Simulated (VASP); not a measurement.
# LuPd in VASP: a series of runs, part 2 of 2

VASP 6.6.1. Earlier steps stand in the parts before.

## Step 3: Single point, LDA

Input file INCAR:

```
ALGO = Normal
EDIFF = 1E-7
ENCUT = 520
GGA = CA
ISIF = 2
ISMEAR = 0
LASPH = True
LCHARG = True
LELF = True
LREAL = False
LVHAR = True
LWAVE = False
NBANDS = 24
NELM = 60
PREC = Accurate
SIGMA = 0.1
```

Input file KPOINTS:

```
k-points
0
Gamma
  7 7 7
```

Input file POSCAR:

```
LuPd
1.0
    3.4150000000      0.0000000000      0.0000000000
    0.0000000000      3.4150000000      0.0000000000
    0.0000000000      0.0000000000      3.4150000000
Lu Pd
1 1
Direct
    0.0000000000     -0.0292825769      0.0000000000
    0.5000000000      0.5000000000      0.5000000000
```

Potentials or basis: VASP PAW PBE potentials, release 64 (Lu, Pd).

Launch:

```
$ cat potpaw_PBE.64/Lu/POTCAR potpaw_PBE.64/Pd/POTCAR > POTCAR
$ mpirun -np 1 vasp_std > vasp.out
```

OUTCAR:

```text
EDIFF = 1E-7
   ENCUT = 520
   GGA = CA
   ISIF = 2
   ISMEAR = 0
   LASPH = True
   LREAL = False
   NELM = 60
   PREC = Accurate

 ion  position               nearest neighbor table
   1  0.000  0.971  0.000-   2 2.90   2 2.90   2 2.90   2 2.90   2 3.02   2 3.02   2 3.02   2 3.02

   2  0.500  0.500  0.500-   1 2.90   1 2.90   1 2.90   1 2.90   1 3.02   1 3.02   1 3.02   1 3.02

  LATTYP: Found a simple cubic cell.
 ALAT       =     3.4150000000

  Lattice vectors:

 A1 = (   3.4150000000,   0.0000000000,   0.0000000000)
 A2 = (   0.0000000000,   3.4150000000,   0.0000000000)
 A3 = (   0.0000000000,   0.0000000000,   3.4150000000)

Analysis of symmetry for initial positions (statically):
=====================================================================
 Subroutine PRICEL returns:
 Original cell was already a primitive cell.

 Routine SETGRP: Setting up the symmetry group for a
 simple cubic supercell.

 Subroutine GETGRP returns: Found  8 space group operations
 (whereof  8 operations were pure point group operations)
 out of a pool of 48 trial point group operations.

The static configuration has the point symmetry C_4v.

Analysis of symmetry for dynamics (positions and initial velocities):
=====================================================================
 Subroutine PRICEL returns:
 Original cell was already a primitive cell.

 Routine SETGRP: Setting up the symmetry group for a
 simple cubic supercell.

 Subroutine GETGRP returns: Found  8 space group operations
 (whereof  8 operations were pure point group operations)
 out of a pool of 48 trial point group operations.

The dynamic configuration has the point symmetry C_4v.

 Subroutine INISYM returns: Found  8 space group operations
 (whereof  8 operations are pure point group operations),
 and found     1 'primitive' translations

----------------------------------------------------------------------------------------

                                     Primitive cell
[... 108 lines left out ...]
   IALGO  =     38    algorithm
   IMIX   =      4    mixing-type and parameters
     AMIX     =   0.40;   BMIX     =  1.00
     AMIX_MAG =   1.60;   BMIX_MAG =  1.00
  volume/ion in A,a.u.               =      19.91       134.38
  Fermi-wavevector in a.u.,A,eV,Ry     =   1.568099  2.963277 33.455834  2.458934
  Thomas-Fermi vector in A             =   2.670181
   LORBIT       =      0    0 simple, 1 ext, 2 COOP (PROOUT), +10 PAW based schemes
   GGA     = CA    functional components
   LHFCALC =     F    Hartree Fock is set to
   AEXX    =    0.0000 exact exchange contribution
   IVDW    =     0    specifies the selected vdW correction
   LEPSILON=     F    determine dielectric tensor
   LRPA    =     F    only Hartree local field effects (RPA)
 non-spin polarized calculation
 Gauss-broadening in eV      SIGMA  =   0.10
  energy-cutoff  :      520.00
  volume of cell :       39.83
 maximum number of plane-waves:      1084
 NGX is ok and might be reduce to    28
   NGX = 13   NGY = 13   NGZ = 13

 number of electron      35.0000007 magnetization

 Free energy of the ion-electron system (eV)
  ---------------------------------------------------
  ext. energy  EPLUGINS =         0.00000000
  ---------------------------------------------------
  free energy    TOTEN  =       -13.47847539 eV

  energy without entropy =      -13.46464812  energy(sigma->0) =      -13.47156176

 E-fermi :   5.3358     XC(G=0): -12.4175

 val. band max:        5.3286115917   @ k =   0.2857   0.4286   0.2857
 cond. band min:       5.3898089010   @ k =   0.4286   0.2857   0.4286
 fundamental gap:      0.0611973092
 Fermi energy:         5.3357879111

 k-point     1 :       0.0000    0.0000    0.0000
  band No.  band energies     occupation
      1     -50.4650      2.00000
      2     -21.2104      2.00000
      3     -21.2080      2.00000
      4     -21.2080      2.00000
      5      -1.5903      2.00000
      6       0.4764      2.00000
[... 637 lines left out ...]
     23      12.7787      0.00000
     24      15.1160      0.00000

 [... further k-points ...]

------------------------ aborting loop because EDIFF is reached ----------------------------------------

  FORCE on cell =-STRESS in cart. coord.  units (eV):
  Direction    XX          YY          ZZ          XY          YZ          ZX
  --------------------------------------------------------------------------------------
  -------------------------------------------------------------------------------------
  Total       -1.2174354     -1.2599012     -1.2174354      0.0000000      0.0000000      0.0000000
  in kB      -48.9761221    -50.6844757    -48.9761221      0.0000000      0.0000000      0.0000000
  external PRESSURE =     -49.5455733 kB  Pullay stress =       0.0000000 kB

 VOLUME and BASIS-vectors are now :
 -----------------------------------------------------------------------------
  energy-cutoff  :      520.00
  volume of cell :       39.83
      direct lattice vectors                 reciprocal lattice vectors
     3.415000000  0.000000000  0.000000000     0.292825769  0.000000000  0.000000000
     0.000000000  3.415000000  0.000000000     0.000000000  0.292825769  0.000000000
     0.000000000  0.000000000  3.415000000     0.000000000  0.000000000  0.292825769

 POSITION                                       TOTAL-FORCE (eV/Angst)
 -----------------------------------------------------------------------------------
      0.00000      3.31500      0.00000        -0.000000      0.254171      0.000000
      1.70750      1.70750      1.70750         0.000000     -0.254171     -0.000000
 -----------------------------------------------------------------------------------
    total drift:                                0.000000     -0.000158      0.000005

  FREE ENERGIE OF THE ION-ELECTRON SYSTEM (eV)
  ---------------------------------------------------
  free  energy   TOTEN  =       -13.4784753926 eV

  energy  without entropy=      -13.4646481234  energy(sigma->0) =      -13.47156176
```

Wall time 38 s (1 thread of AMD EPYC 7R13 (Zen 3), shared host); peak memory 0.15 GiB.

What came out:

```
Free energy            : -13.4785 eV
Pressure               : -5.0 GPa
Largest force          : 0.254 eV/Å
Band gap on the k mesh : zero (an odd number of electrons rules out a gap without spin polarisation)
```

Forces in eV/Å, atoms in the order of the input:
```
Lu   0.000  0.254  0.000
Pd   0.000 -0.254  0.000
```

Stress tensor (GPa, compression positive):
```
-4.90  0.00  0.00
 0.00 -5.07  0.00
 0.00  0.00 -4.90
```

Levels at points of the mesh, in eV from the Fermi level:
```
           k point  band 14  band 15  band 16  band 17  band 18  band 19  band 20  band 21
(0.00, 0.00, 0.00)    -4.34    -2.69    -2.67    -2.67     1.76     1.84     5.90     5.90
```

Caveat: the cell stands under tension; the PAW data sets were made with another functional, which shifts forces and pressure a little; spin-orbit coupling is left out, which moves the levels of the heavy elements.

## Step 4: Single point, LDA

Input file INCAR:

```
ALGO = Normal
EDIFF = 1E-6
ENCUT = 520
GGA = CA
ISIF = 2
ISMEAR = 0
LASPH = True
LCHARG = False
LREAL = False
LWAVE = False
NBANDS = 24
NELM = 80
PREC = Accurate
SIGMA = 0.1
```

KPOINTS is that of step 3.

Edit POSCAR of step 3 so:

```diff
@@ -8,3 +8,3 @@
 Direct
-    0.0000000000     -0.0292825769      0.0000000000
+    0.0000000000     -0.0146412884      0.0000000000
     0.5000000000      0.5000000000      0.5000000000
```

Launch:

```
$ cat potpaw_PBE.64/Lu/POTCAR potpaw_PBE.64/Pd/POTCAR > POTCAR
$ mpirun -np 1 vasp_std > vasp.out
```

It took 34 s on 1 thread of AMD EPYC 7R13 (Zen 3), shared host; peak memory 0.15 GiB.

It converged, with:

```
Free energy            : -13.4880 eV
Pressure               : -5.2 GPa
Largest force          : 0.126 eV/Å
Band gap on the k mesh : zero (an odd number of electrons rules out a gap without spin polarisation)
```

Forces in eV/Å, atoms in the order of the input:
```
Lu   0.000  0.126  0.000
Pd   0.000 -0.126  0.000
```

Levels at points of the mesh, in eV from the Fermi level:
```
           k point  band 13  band 14  band 15  band 16  band 17  band 18  band 19  band 20  band 21  band 22
(0.00, 0.00, 0.00)    -4.35    -4.35    -2.68    -2.67    -2.67     1.81     1.82     5.92     5.92     5.93
```

Caveat: the cell stands under tension; the PAW data sets were made with another functional, which shifts forces and pressure a little; spin-orbit coupling is left out, which moves the levels of the heavy elements.

## Step 5: Summary

| cell | gap on the mesh (eV) | pressure (GPa) | largest force (eV/Å) |
| --- | --- | --- | --- |
| as given, atomic positions A | none | -5.3 | - |
| as given, atomic positions B | none | -5.0 | 0.25 |
| as given, atomic positions C | none | -5.2 | 0.13 |

Alike in all rows: task single point; level LDA; potentials or basis VASP PAW PBE potentials, release 64 (Lu, Pd); no spin polarisation; k mesh 7 × 7 × 7; cutoff (eV) 520; smearing gaussian 0.1 eV.

Caveats: the cell stands under tension; the PAW data sets were made with another functional, which shifts forces and pressure a little; spin-orbit coupling is left out, which moves the levels of the heavy elements.

Absolute energies hang on the potentials; compare differences alone.
